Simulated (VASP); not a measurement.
# ZrIn3 (I4/mmm) in VASP: notebook

Runs on ZrIn3. Level: PBE. Tasks: single point.

Program: VASP 6.6.1. These are calculated values, not measurements. Logs are shortened: lines on timing, memory, paths and dates and some standing lists are left out, and cuts for length are marked.

## (1) The crystal as given

Symmetry: I4/mmm, No. 139, tetragonal system. Conventional cell: a = 4.263 Å, b = 4.263 Å, c = 9.870 Å, α = 90.00°, β = 90.00°, γ = 90.00°. In (site symmetry 4/mmm) has 4 Zr at 3.01 Å and 8 In at 3.26 Å as nearest neighbours. In (site symmetry -4m2) has 8 In at 3.01 to 3.26 Å and 4 Zr at 3.26 Å as nearest neighbours. Zr (site symmetry 4/mmm) has 12 In at 3.01 to 3.26 Å as nearest neighbours.

The cell comes from a database or a generator and needn't be the stable form of this composition.

## (2) Single point, PBE

Contents of INCAR:

```
ADDGRID = False
ALGO = Normal
EDIFF = 1E-6
ENCUT = 200
GGA = PE
ISIF = 2
ISMEAR = 1
LASPH = True
LCHARG = False
LREAL = False
LWAVE = False
NELM = 100
PREC = Accurate
SIGMA = 0.2
```

Contents of KPOINTS:

```
k-points
0
Gamma
  5 5 5
```

Contents of POSCAR:

```
ZrIn3
1.0
   -2.1315156524      2.1315156524      4.9351089077
    2.1315156524     -2.1315156524      4.9351089077
    2.1315156524      2.1315156524     -4.9351089077
In Zr
3 1
Direct
    0.5000000000      0.5000000000      0.0000000000
    0.7500000000      0.2500000000      0.5000000000
    0.2500000000      0.7500000000      0.5000000000
    0.0000000000      0.0000000000      0.0000000000
```

Potentials or basis: VASP PAW PBE potentials, release 64 (In, Zr_sv).

Command:

```console
$ cat potpaw_PBE.64/In/POTCAR potpaw_PBE.64/Zr_sv/POTCAR > POTCAR
$ mpirun -np 1 vasp_std > vasp.out
```

OUTCAR:

```text
EDIFF = 1E-6
   ENCUT = 200
   GGA = PE
   ISIF = 2
   ISMEAR = 1
   LASPH = True
   LREAL = False
   NELM = 100
   PREC = Accurate

 Found     18 irreducible k-points:

 Following reciprocal coordinates:
            Coordinates               Weight
  0.000000  0.000000  0.000000      1.000000
  0.200000  0.000000 -0.000000      8.000000
  0.400000 -0.000000  0.000000      8.000000
  0.200000  0.200000 -0.000000      8.000000
  0.400000  0.200000 -0.000000     16.000000
 -0.400000  0.200000 -0.000000     16.000000
   k-points           NKPTS =     18   k-points in BZ     NKDIM =     18   number of bands    NBANDS=     14
   number of dos      NEDOS =    301   number of ions     NIONS =      4
   total plane-waves  NPLWV =  21952
   dimension x,y,z NGX =    28 NGY =   28 NGZ =   28
   dimension x,y,z NGXF=    56 NGYF=   56 NGZF=   56
   ions per type =               3   1
   NGX,Y,Z   is equivalent  to a cutoff of   8.05,  8.05,  8.05 a.u.
   NGXF,Y,Z  is equivalent  to a cutoff of  16.10, 16.10, 16.10 a.u.
 SYSTEM =  unknown system
   PREC   = accura    normal or accurate (medium, high low for compatibility)
   ISTART =      0    job   : 0-new  1-cont  2-samecut
   ICHARG =      2    charge: 1-file 2-atom 10-const
   ISPIN  =      1    spin polarized calculation?
   LNONCOLLINEAR =      F non collinear calculations
   LSORBIT =      F    spin-orbit coupling
   LASPH  =      T    aspherical Exc in radial PAW
   ENCUT  =  200.0 eV  14.70 Ry    3.83 a.u.   6.67  6.67  6.67*2*pi/ulx,y,z
   NELM   =    100;   NELMIN=  2; NELMDL= -5     # of ELM steps
   EDIFF  = 0.1E-05   stopping-criterion for ELM
   LREAL  =      F    real-space projection
   EDIFFG = 0.1E-04   stopping-criterion for IOM
   NSW    =      0    number of steps for IOM
   IBRION =     -1    ionic relax: 0-MD 1-quasi-New 2-CG
   NFREE  =      0    steps in history (QN), initial steepest desc. (CG)
   ISIF   =      2    stress and relaxation
   ISYM   =      2    0-nonsym 1-usesym 2-fastsym
   POTIM  = 0.5000    time-step for ionic-motion
   TEBEG  =    0.0;   TEEND  =   0.0 temperature during run
   PSTRESS=    0.0 pullay stress
   NELECT =      21.0000    total number of electrons
   NUPDOWN=      -1.0000    fix difference up-down
   EMIN   =  10.00;   EMAX   =-10.00  energy-range for DOS
   EFERMI =   0.00;   METHOD = LEGACY
   ISMEAR =     1;   SIGMA  =   0.20  broadening in eV -4-tet -1-fermi 0-gaus
   EFERMI_NEDOS =   21; number of points for ismear=-14 and -15
   IALGO  =     38    algorithm
   IMIX   =      4    mixing-type and parameters
     AMIX     =   0.40;   BMIX     =  1.00
     AMIX_MAG =   1.60;   BMIX_MAG =  1.00
  volume/ion in A,a.u.               =      22.42       151.31
  Fermi-wavevector in a.u.,A,eV,Ry     =   1.009028  1.906787 13.852609  1.018138
  Thomas-Fermi vector in A             =   2.141931
   LORBIT       =      0    0 simple, 1 ext, 2 COOP (PROOUT), +10 PAW based schemes
   GGA     = PE    functional components
   LHFCALC =     F    Hartree Fock is set to
   AEXX    =    0.0000 exact exchange contribution
   IVDW    =     0    specifies the selected vdW correction
   LEPSILON=     F    determine dielectric tensor
   LRPA    =     F    only Hartree local field effects (RPA)
 non-spin polarized calculation
 Methfessel and Paxton  Order N= 1 SIGMA  =   0.20
  energy-cutoff  :      200.00
  volume of cell :       89.69
 maximum number of plane-waves:       584
   NGX = 13   NGY = 13   NGZ = 13

 number of electron      21.0000001 magnetization

 Free energy of the ion-electron system (eV)
  ---------------------------------------------------
  ext. energy  EPLUGINS =         0.00000000
  ---------------------------------------------------
  free energy    TOTEN  =       -17.00193482 eV

  energy without entropy =      -16.99458794  energy(sigma->0) =      -16.99948586

 E-fermi :   6.9896     XC(G=0): -10.6515

 val. band max:        6.9750900913   @ k =   0.4000   0.2000  -0.0000
 cond. band min:       7.1002236472   @ k =   0.0000   0.0000   0.0000
 fundamental gap:      0.1251335559
 Fermi energy:         6.9895851134

 k-point     1 :       0.0000    0.0000    0.0000
  band No.  band energies     occupation
      1     -42.1120      2.00000
      2     -20.1474      2.00000
      3     -20.1474      2.00000
      4     -20.0735      2.00000
      5      -2.6102      2.00000
      6       3.3332      2.00000
      7       4.4408      2.00000
      8       5.8315      2.00000
      9       5.8315      2.00000
     10       5.8658      2.00000
     11       7.1002      0.20419
     12       8.4201     -0.00000
     13       8.9603     -0.00000
     14       8.9603     -0.00000

 k-point     2 :       0.2000    0.0000   -0.0000
  band No.  band energies     occupation
      1     -42.1118      2.00000
      2     -20.1601      2.00000
      3     -20.1455      2.00000
      4     -20.0637      2.00000
      5      -2.1680      2.00000
      6       2.8185      2.00000
      7       3.9162      2.00000
      8       5.0482      2.00000
      9       5.7260      2.00000
     10       6.1213      2.00000
     11       7.1092      0.16149
     12       8.1031     -0.00000
     13       8.9787     -0.00000
     14       9.4543     -0.00000

 k-point     3 :       0.4000   -0.0000    0.0000
  band No.  band energies     occupation
      1     -42.1115      2.00000
      2     -20.1753      2.00000
      3     -20.1309      2.00000
      4     -20.0538      2.00000
      5      -0.8927      2.00000
      6       1.0638      2.00000
      7       3.3461      2.00000
      8       4.0117      2.00000
      9       5.9225      2.00000
     10       6.5258      2.00500
     11       7.3213     -0.04077
     12       8.5083     -0.00000
     13       9.4098     -0.00000
     14       9.8249     -0.00000

 k-point     4 :       0.2000    0.2000   -0.0000
  band No.  band energies     occupation
      1     -42.1114      2.00000
      2     -20.1562      2.00000
      3     -20.1533      2.00000
      4     -20.0582      2.00000
      5      -1.6058      2.00000
      6       2.1859      2.00000
      7       3.4941      2.00000
      8       4.8204      2.00000
      9       5.7978      2.00000
     10       5.8097      2.00000
     11       6.6109      2.02222
     12       8.9692     -0.00000
     13       8.9896     -0.00000
     14       9.6406     -0.00000

 k-point     5 :       0.4000    0.2000   -0.0000
  band No.  band energies     occupation
      1     -42.1106      2.00000
      2     -20.1753      2.00000
      3     -20.1477      2.00000
      4     -20.0533      2.00000
      5      -0.2711      2.00000
      6       1.0843      2.00000
      7       2.7030      2.00000
      8       4.4922      2.00000
      9       5.3106      2.00000
     10       6.2483      2.00000
     11       6.9751      1.12231
     12       8.0991     -0.00000
     13       8.8350     -0.00000
     14       9.1440     -0.00000

 k-point     6 :      -0.4000    0.2000   -0.0000
  band No.  band energies     occupation
      1     -42.1106      2.00000
      2     -20.1728      2.00000
      3     -20.1449      2.00000
      4     -20.0532      2.00000
      5      -0.7362      2.00000
      6       1.7159      2.00000
      7       3.2778      2.00000
      8       4.3906      2.00000
      9       5.4954      2.00000
     10       5.7166      2.00000
     11       6.1857      2.00000
     12       8.4923     -0.00000
     13       8.9629     -0.00000
     14       9.2478     -0.00000

 [... further k-points ...]

------------------------ aborting loop because EDIFF is reached ----------------------------------------

  FORCE on cell =-STRESS in cart. coord.  units (eV):
  Direction    XX          YY          ZZ          XY          YZ          ZX
  --------------------------------------------------------------------------------------
  -------------------------------------------------------------------------------------
  Total       -1.0705611     -1.0705611     -1.2972559      0.0000000      0.0000000      0.0000000
  in kB      -19.1244193    -19.1244193    -23.1740767      0.0000000      0.0000000      0.0000000
  external PRESSURE =     -20.4743051 kB  Pullay stress =       0.0000000 kB

 VOLUME and BASIS-vectors are now :
 -----------------------------------------------------------------------------
  energy-cutoff  :      200.00
  volume of cell :       89.69
      direct lattice vectors                 reciprocal lattice vectors
    -2.131515652  2.131515652  4.935108908     0.000000000  0.234574867  0.101314887
     2.131515652 -2.131515652  4.935108908     0.234574867  0.000000000  0.101314887
     2.131515652  2.131515652 -4.935108908     0.234574867  0.234574867  0.000000000

 POSITION                                       TOTAL-FORCE (eV/Angst)
 -----------------------------------------------------------------------------------
      0.00000      0.00000      4.93511         0.000000      0.000000      0.000000
      0.00000      2.13152      2.46755        -0.000000      0.000000      0.000000
      2.13152      0.00000      2.46755        -0.000000     -0.000000     -0.000000
      0.00000      0.00000      0.00000         0.000000      0.000000      0.000000
 -----------------------------------------------------------------------------------
    total drift:                               -0.000000     -0.000000     -0.000000

  FREE ENERGIE OF THE ION-ELECTRON SYSTEM (eV)
  ---------------------------------------------------
  free  energy   TOTEN  =       -17.0019348197 eV

  energy  without entropy=      -16.9945879377  energy(sigma->0) =      -16.99948586
```

Wall time 7.2 s (1 thread of Intel Xeon 6975P-C (Granite Rapids), shared host); peak memory 0.15 GiB.

The run converged, but a check on its numbers failed (symmetry, net force, bounds or a known fault of this set-up), so they aren't taken as properties of the crystal.

Caveat: the k mesh is coarse (spacing up to 0.42 Å⁻¹), so the values aren't converged; the cutoff lies under the usual one of these potentials, so the numbers hold a large basis-set error.

## (3) Single point, PBE

Edit INCAR of step 2 so:

```diff
@@ -3,3 +3,3 @@
 EDIFF = 1E-6
-ENCUT = 200
+ENCUT = 350
 GGA = PE
```

Contents of KPOINTS:

```
k-points
0
Gamma
  4 4 4
```

POSCAR is that of step 2.

Potentials or basis: VASP PAW PBE potentials, release 64 (In, Zr_sv).

Command:

```console
$ cat potpaw_PBE.64/In/POTCAR potpaw_PBE.64/Zr_sv/POTCAR > POTCAR
$ mpirun -np 1 vasp_std > vasp.out
```

Wall time 9.6 s (1 thread of Intel Xeon 6975P-C (Granite Rapids), shared host); peak memory 0.2 GiB.

These settings aren't checked as converged: the numbers below hold their error.

What came out:

* Free energy: -17.0733 eV
* Pressure: 1.8 GPa
* Band gap on the k mesh: none (metal or under the smearing width)

Caveat: the k mesh is coarse (spacing up to 0.52 Å⁻¹), so the values aren't converged.

## (4) Single point, PBE

Edit INCAR of step 3 so:

```diff
@@ -3,3 +3,3 @@
 EDIFF = 1E-6
-ENCUT = 350
+ENCUT = 250
 GGA = PE
```

Contents of KPOINTS:

```
k-points
0
Gamma
  5 5 5
```

POSCAR is that of step 3.

Potentials or basis: VASP PAW PBE potentials, release 64 (In, Zr_sv).

Command:

```console
$ cat potpaw_PBE.64/In/POTCAR potpaw_PBE.64/Zr_sv/POTCAR > POTCAR
$ mpirun -np 1 vasp_std > vasp.out
```

OUTCAR:

```text
EDIFF = 1E-6
   ENCUT = 250
   GGA = PE
   ISIF = 2
   ISMEAR = 1
   LASPH = True
   LREAL = False
   NELM = 100
   PREC = Accurate

 Found     18 irreducible k-points:

 Following reciprocal coordinates:
            Coordinates               Weight
  0.000000  0.000000  0.000000      1.000000
  0.200000  0.000000 -0.000000      8.000000
  0.400000 -0.000000  0.000000      8.000000
  0.200000  0.200000 -0.000000      8.000000
  0.400000  0.200000 -0.000000     16.000000
 -0.400000  0.200000 -0.000000     16.000000
   k-points           NKPTS =     18   k-points in BZ     NKDIM =     18   number of bands    NBANDS=     14
   number of dos      NEDOS =    301   number of ions     NIONS =      4
   total plane-waves  NPLWV =  27000
   dimension x,y,z NGX =    30 NGY =   30 NGZ =   30
   dimension x,y,z NGXF=    60 NGYF=   60 NGZF=   60
   ions per type =               3   1
   NGX,Y,Z   is equivalent  to a cutoff of   8.62,  8.62,  8.62 a.u.
   NGXF,Y,Z  is equivalent  to a cutoff of  17.25, 17.25, 17.25 a.u.
 SYSTEM =  unknown system
   PREC   = accura    normal or accurate (medium, high low for compatibility)
   ISTART =      0    job   : 0-new  1-cont  2-samecut
   ICHARG =      2    charge: 1-file 2-atom 10-const
[... 76 lines left out ...]
     12       8.4159     -0.00000
     13       8.9597     -0.00000
     14       8.9597     -0.00000
[... 71 lines left out ...]
      1     -42.0285      2.00000
      2     -20.1535      2.00000
      3     -20.1258      2.00000
      4     -20.0337      2.00000
      5      -0.7389      2.00000
      6       1.7135      2.00000
      7       3.2752      2.00000
      8       4.3873      2.00000
      9       5.4937      2.00000
     10       5.7140      2.00000
     11       6.1826      2.00000
     12       8.4849     -0.00000
     13       8.9597     -0.00000
     14       9.2439     -0.00000

 [... further k-points ...]

------------------------ aborting loop because EDIFF is reached ----------------------------------------

  FORCE on cell =-STRESS in cart. coord.  units (eV):
  Direction    XX          YY          ZZ          XY          YZ          ZX
  --------------------------------------------------------------------------------------
  -------------------------------------------------------------------------------------
  Total        1.1254047      1.1254047      0.9671750      0.0000000      0.0000000      0.0000000
  in kB       20.1041406     20.1041406     17.2775385      0.0000000      0.0000000      0.0000000
  external PRESSURE =      19.1619399 kB  Pullay stress =       0.0000000 kB

 VOLUME and BASIS-vectors are now :
 -----------------------------------------------------------------------------
  energy-cutoff  :      250.00
  volume of cell :       89.69
      direct lattice vectors                 reciprocal lattice vectors
    -2.131515652  2.131515652  4.935108908     0.000000000  0.234574867  0.101314887
     2.131515652 -2.131515652  4.935108908     0.234574867  0.000000000  0.101314887
     2.131515652  2.131515652 -4.935108908     0.234574867  0.234574867  0.000000000

 POSITION                                       TOTAL-FORCE (eV/Angst)
 -----------------------------------------------------------------------------------
      0.00000      0.00000      4.93511        -0.000000     -0.000000     -0.000000
      0.00000      2.13152      2.46755         0.000000      0.000000     -0.000000
      2.13152      0.00000      2.46755        -0.000000     -0.000000      0.000000
      0.00000      0.00000      0.00000        -0.000000     -0.000000     -0.000000
 -----------------------------------------------------------------------------------
    total drift:                               -0.000000      0.000000      0.000000

  FREE ENERGIE OF THE ION-ELECTRON SYSTEM (eV)
  ---------------------------------------------------
  free  energy   TOTEN  =       -17.0548876658 eV

  energy  without entropy=      -17.0475827487  energy(sigma->0) =      -17.05245269
```

OSZICAR:

```text
N       E                     dE             d eps       ncg     rms          rms(c)
DAV:   1     0.410181971680E+02    0.41018E+02   -0.65567E+03   664   0.733E+02
DAV:   2    -0.154284395493E+02   -0.56447E+02   -0.55562E+02   630   0.169E+02
DAV:   3    -0.177709928978E+02   -0.23426E+01   -0.23117E+01   804   0.266E+01
DAV:   4    -0.178165780011E+02   -0.45585E-01   -0.45569E-01   672   0.411E+00
DAV:   5    -0.178179970202E+02   -0.14190E-02   -0.14190E-02   788   0.574E-01    0.110E+01
DAV:   6    -0.171906812629E+02    0.62732E+00   -0.30322E+00   636   0.922E+00    0.483E+00
DAV:   7    -0.170951855140E+02    0.95496E-01   -0.17732E-01   636   0.220E+00    0.232E+00
DAV:   8    -0.170560220822E+02    0.39163E-01   -0.45866E-02   576   0.136E+00    0.394E-01
DAV:   9    -0.170551505347E+02    0.87155E-03   -0.48395E-03   764   0.381E-01    0.192E-01
DAV:  10    -0.170549065216E+02    0.24401E-03   -0.13941E-03   658   0.222E-01    0.723E-02
DAV:  11    -0.170548885738E+02    0.17948E-04   -0.12850E-04   650   0.678E-02    0.236E-02
DAV:  12    -0.170548876658E+02    0.90807E-06   -0.73847E-06   684   0.170E-02
   1 F= -.17054888E+02 E0= -.17052453E+02  d E =-.730492E-02
```

Wall time 8.1 s (1 thread of Intel Xeon 6975P-C (Granite Rapids), shared host); peak memory 0.16 GiB.

These settings aren't checked as converged: the numbers below hold their error.

What came out:

| Property | Result |
| --- | --- |
| Free energy | -17.0549 eV |
| Band gap on the k mesh | none (metal or under the smearing width) |

Caveat: the k mesh is coarse (spacing up to 0.42 Å⁻¹), so the values aren't converged; the cutoff is under 1.25 times the usual one of these potentials, so pressure, stress and relaxed cells hold a basis-set (Pulay) error.

## (5) The reference run

An earlier run on the cell as given: functional PBE; potentials or basis VASP PAW PBE potentials, release 64 (In_d, Zr_sv); cutoff 520 eV; k mesh 9 × 9 × 9; occupations fermi-dirac, width 0.05 eV; no spin polarisation.

* Pressure: 1.6 GPa
* Band gap on the k mesh: none (metal or under the smearing width)
